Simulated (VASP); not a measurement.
# LuHg (R-3m) in VASP: a series of runs

Runs on LuHg. Level: LDA. Tasks: electric field gradients.

All numbers are computed with VASP 6.6.1; they aren't measurements. Logs are shortened: lines on timing, memory, paths and dates and some standing lists are left out, and cuts for length are marked.

## 1. The cell of the first run

It takes space group R-3m (No. 166, trigonal). The conventional cell has a = 5.127 Å, b = 5.127 Å, c = 6.185 Å, α = 90.00°, β = 90.00°, γ = 120.00°. Lu (site symmetry -3m) has 8 Hg at 3.09 to 3.13 Å and 6 Lu at 3.61 Å within 4.1 Å. Within 4.1 Å of Hg (site symmetry -3m) lie 8 Lu at 3.09 to 3.13 Å and 6 Hg at 3.61 Å.

## 2. Electric field gradients, LDA (equal xy, yz and zx shear strains of -1 %)

File INCAR:

```
PREC = Accurate
ENCUT = 520
EDIFF = 1E-8
ISMEAR = -1
SIGMA = 0.05
LREAL = F
LASPH = T
NELM = 60
ALGO = Normal
ISIF = 2
LWAVE = F
LCHARG = F
GGA = CA
LEFG = T
NBANDS = 26
```

File KPOINTS:

```
regular mesh
0
Gamma
  10 10 10
```

File POSCAR:

```
LuHg
1.0
    3.6070000000     -0.0180350000     -0.0180350000
   -0.0180350000      3.6070000000     -0.0180350000
   -0.0180350000     -0.0180350000      3.6070000000
Lu Hg
1 1
Direct
    0.5000000000      0.5000000000      0.5000000000
    0.0000000000      0.0000000000      0.0000000000
```

Potentials or basis: VASP PAW PBE potentials, release 64 (Lu, Hg).

Started as:

```console
> cat potpaw_PBE.64/Lu/POTCAR potpaw_PBE.64/Hg/POTCAR > POTCAR
> mpirun -np 1 vasp_std > vasp.out
```

OUTCAR:

```text
PREC = Accurate
   ENCUT = 520
   EDIFF = 1E-8
   ISMEAR = -1
   LREAL = F
   LASPH = T
   NELM = 60
   ISIF = 2
   GGA = CA

 ion  position               nearest neighbor table
   1  0.500  0.500  0.500-   2 3.09   2 3.09   2 3.13   2 3.13   2 3.13   2 3.13   2 3.13   2 3.13

   2  0.000  0.000  0.000-   1 3.09   1 3.09   1 3.13   1 3.13   1 3.13   1 3.13   1 3.13   1 3.13

  LATTYP: Found a trigonal (rhomboedric) cell.
 ALAT       =     3.6070901739
 COS(alpha) =    -0.0099745013

  Lattice vectors:

 A1 = (   3.6070000000,  -0.0180350000,  -0.0180350000)
 A2 = (  -0.0180350000,   3.6070000000,  -0.0180350000)
 A3 = (  -0.0180350000,  -0.0180350000,   3.6070000000)

Analysis of symmetry for initial positions (statically):
=====================================================================
 Subroutine PRICEL returns:
 Original cell was already a primitive cell.

 Routine SETGRP: Setting up the symmetry group for a
 trigonal (rhombohedral) supercell.

 Subroutine GETGRP returns: Found 12 space group operations
 (whereof 12 operations were pure point group operations)
 out of a pool of 12 trial point group operations.

The static configuration has the point symmetry D_3d.

Analysis of symmetry for dynamics (positions and initial velocities):
=====================================================================
 Subroutine PRICEL returns:
 Original cell was already a primitive cell.

 Routine SETGRP: Setting up the symmetry group for a
 trigonal (rhombohedral) supercell.

 Subroutine GETGRP returns: Found 12 space group operations
 (whereof 12 operations were pure point group operations)
 out of a pool of 12 trial point group operations.

The dynamic configuration has the point symmetry D_3d.

 Subroutine INISYM returns: Found 12 space group operations
 (whereof 12 operations are pure point group operations),
 and found     1 'primitive' translations

----------------------------------------------------------------------------------------

                                     Primitive cell

  volume of cell :      46.9252

  direct lattice vectors                    reciprocal lattice vectors
     3.607000000 -0.018035000 -0.018035000     0.277252635  0.001393229  0.001393229
[... 120 lines left out ...]
 maximum number of plane-waves:      1298
   NGX = 13   NGY = 13   NGZ = 13

 number of electron      37.0000005 magnetization

 Free energy of the ion-electron system (eV)
  ---------------------------------------------------
  ext. energy  EPLUGINS =         0.00000000
  ---------------------------------------------------
  free energy    TOTEN  =        -7.29658344 eV

  energy without entropy =       -7.28502010  energy(sigma->0) =       -7.29080177

 E-fermi :   3.3384     XC(G=0): -11.6974

 val. band max:        3.3320542272   @ k =   0.2000   0.2000   0.1000
 cond. band min:       3.3579946140   @ k =  -0.2000  -0.2000   0.1000
 fundamental gap:      0.0259403868
 Fermi energy:         3.3384227623

 k-point     1 :       0.0000    0.0000    0.0000
  band No.  band energies     occupation
      1     -53.2498      2.00000
      2     -24.0283      2.00000
      3     -24.0257      2.00000
      4     -24.0257      2.00000
      5      -5.4840      2.00000
      6      -4.6669      2.00000
[... 685 lines left out ...]
     25      11.1343      0.00000
     26      12.8922      0.00000

 [... further k-points ...]

------------------------ aborting loop because EDIFF is reached ----------------------------------------

  FORCE on cell =-STRESS in cart. coord.  units (eV):
  Direction    XX          YY          ZZ          XY          YZ          ZX
  --------------------------------------------------------------------------------------
  -------------------------------------------------------------------------------------
  Total       -1.0553472     -1.0553472     -1.0553472      0.1332091      0.1332091      0.1332091
  in kB      -36.0329821    -36.0329821    -36.0329821      4.5481906      4.5481906      4.5481906
  external PRESSURE =     -36.0329821 kB  Pullay stress =       0.0000000 kB

 VOLUME and BASIS-vectors are now :
 -----------------------------------------------------------------------------
  energy-cutoff  :      520.00
  volume of cell :       46.93
      direct lattice vectors                 reciprocal lattice vectors
     3.607000000 -0.018035000 -0.018035000     0.277252635  0.001393229  0.001393229
    -0.018035000  3.607000000 -0.018035000     0.001393229  0.277252635  0.001393229
    -0.018035000 -0.018035000  3.607000000     0.001393229  0.001393229  0.277252635

 POSITION                                       TOTAL-FORCE (eV/Angst)
 -----------------------------------------------------------------------------------
      1.78547      1.78547      1.78547         0.000000      0.000000      0.000000
      0.00000      0.00000      0.00000        -0.000000     -0.000000      0.000000
 -----------------------------------------------------------------------------------
    total drift:                                0.000000      0.000000      0.000000

  FREE ENERGIE OF THE ION-ELECTRON SYSTEM (eV)
  ---------------------------------------------------
  free  energy   TOTEN  =        -7.2965834403 eV

  energy  without entropy=       -7.2850200961  energy(sigma->0) =       -7.29080177

 Electric field gradients (V/A^2)
---------------------------------------------------------------------
 ion       V_xx      V_yy      V_zz      V_xy      V_xz      V_yz
---------------------------------------------------------------------
   1       0.000     0.000     0.000    -6.178    -6.178    -6.178
   2      -0.000     0.000    -0.000    -3.317    -3.317    -3.317
---------------------------------------------------------------------

 Electric field gradients after diagonalization (V/A^2)
 (convention: |V_zz| > |V_xx| > |V_yy|)
----------------------------------------------------------------------
 ion       V_xx      V_yy      V_zz     asymmetry (V_yy - V_xx)/ V_zz
----------------------------------------------------------------------
   1       6.178     6.178   -12.355       0.000
   2       3.317     3.317    -6.634       0.000
----------------------------------------------------------------------

           NMR quadrupolar parameters

 Cq : quadrupolar parameter    Cq=e*Q*V_zz/h
 eta: asymmetry parameters     (V_yy - V_xx)/ V_zz
 Q  : nuclear electric quadrupole moment in mb (millibarn)
----------------------------------------------------------------------
 ion       Cq(MHz)       eta       Q (mb)
----------------------------------------------------------------------
   1      -0.030       0.000       1.000
   2      -0.016       0.000       1.000
----------------------------------------------------------------------
```

stdout:

```text
POSCAR found type information on POSCAR LuHg
 POSCAR found :  2 types and       2 ions
 scaLAPACK will be used
 -----------------------------------------------------------------------------
|                                                                             |
|                                                                             |
|     You enforced a specific xc type in the INCAR file but a different       |
|     I HOPE YOU KNOW WHAT YOU ARE DOING!                                     |
|                                                                             |
 -----------------------------------------------------------------------------

 LDA part: xc-table for (Slater(with rela. corr.)+CA(PZ))
 , standard interpolation
 POSCAR, INCAR and KPOINTS ok, starting setup
 FFT: planning ... GRIDC
 FFT: planning ... GRID_SOFT
 FFT: planning ... GRID
 WAVECAR not read
 entering main loop
ion   1

ion   2
```

It took 3.9 min on 1 thread of Intel Xeon 8259CL, shared host; peak memory 0.27 GiB.

What came out:

* Free energy: -7.2966 eV
* Pressure: -3.6 GPa
* Band gap on the k mesh: zero (an odd number of electrons rules out a gap without spin polarisation)
* Largest electric field gradient by atom: Lu -12.4; Hg -6.6 V/Å²

Levels at points of the mesh, in eV from the Fermi level:
```
           k point  band 16  band 17  band 18  band 19  band 20  band 21  band 22  band 23
(0.00, 0.00, 0.00)    -5.62    -5.60     0.40     0.40     4.32     4.32     4.33     4.53
(0.50, 0.00, 0.00)    -5.54    -5.11    -4.51     0.07     1.14     1.21     4.02     5.13
(0.50, 0.50, 0.00)    -5.59    -4.63    -0.90    -0.80     0.30     3.25     3.30     5.39
(0.50, 0.50, 0.50)    -5.59    -2.12    -2.12    -2.06    -1.67     5.29     5.29     5.47
```

Electric field gradients, principal values (V/Å²):
| atom | least | middle | greatest (by size) |
| --- | --- | --- | --- |
| 1 Lu | 6.178 | 6.178 | -12.355 |
| 2 Hg | 3.317 | 3.317 | -6.634 |

Caveat: the cell differs from its parent crystal (equal xy, yz and zx shear strains of -1 %); the cell stands under tension; without QUAD_EFG the Cq values of the log hold for a quadrupole moment of 1 mb, not for the nuclei; the PAW data sets were made with another functional, which shifts forces and pressure a little; spin-orbit coupling is left out, which moves the levels of the heavy elements.

(Part 1 of 2 ends here.)
